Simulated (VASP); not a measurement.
A run of VASP 6.6.1 is set up as follows.

INCAR

```
PREC = Accurate
ENCUT = 520
EDIFF = 1E-6
ISMEAR = 0
SIGMA = 0.05
LREAL = F
LASPH = T
NELM = 150
ALGO = Normal
ISIF = 2
LWAVE = F
LCHARG = T
ISPIN = 2
MAGMOM = 0 0 0 3
LORBIT = 11
LMAXMIX = 4
LDIPOL = T
IDIPOL = 3
DIPOL = 0.5 0.5 0.330
GGA = PE
IVDW = 12
LELF = T
LVHAR = T
LVACPOTAV = T
NBANDS = 26
```

Contents of KPOINTS:

```
Automatic mesh
0
Gamma
  9 9 1
```

POSCAR

```
PtS2N
1.0
    3.5414392908      0.0000000000      0.0000000000
   -1.7707196454      3.0669763918      0.0000000000
    0.0000000000      0.0000000000     19.4835763951
S Pt N
2 1 1
Direct
    0.6666666667      0.3333333333      0.2053011172
    0.3333333333      0.6666666667      0.3327713693
    0.0000000000      0.0000000000      0.2690362432
    0.6666666667      0.3333333333      0.5129230996
```

Potentials or basis: VASP PAW PBE potentials, release 64 (S, Pt, N).

Run with:

```sh
$ cat potpaw_PBE.64/S/POTCAR potpaw_PBE.64/Pt/POTCAR potpaw_PBE.64/N/POTCAR > POTCAR
$ mpirun -np 1 vasp_std > vasp.out
```

(1) Predict the largest force.

(2) Predict the band gap on the k mesh.

(3) Predict the net moment.

(4) Predict the ionisation potential of the upper face.

Results:

(1) 0.059 eV/Å.

(2) 1.51 eV, indirect (least direct gap 1.82 eV).

(3) 3.00 μB per cell.

(4) 6.51 eV.

Caveat: spin-orbit coupling is left out, which moves the levels of the heavy elements; the cell's inner coordinates are idealised or old, which leaves forces on the atoms.

Time and hardware: the PBE+D3(BJ) single point behind this (4 atoms in its input) took 2 min of wall time on one MPI rank of Intel Xeon 6975P-C (Granite Rapids). The host was shared, so the time is rough.
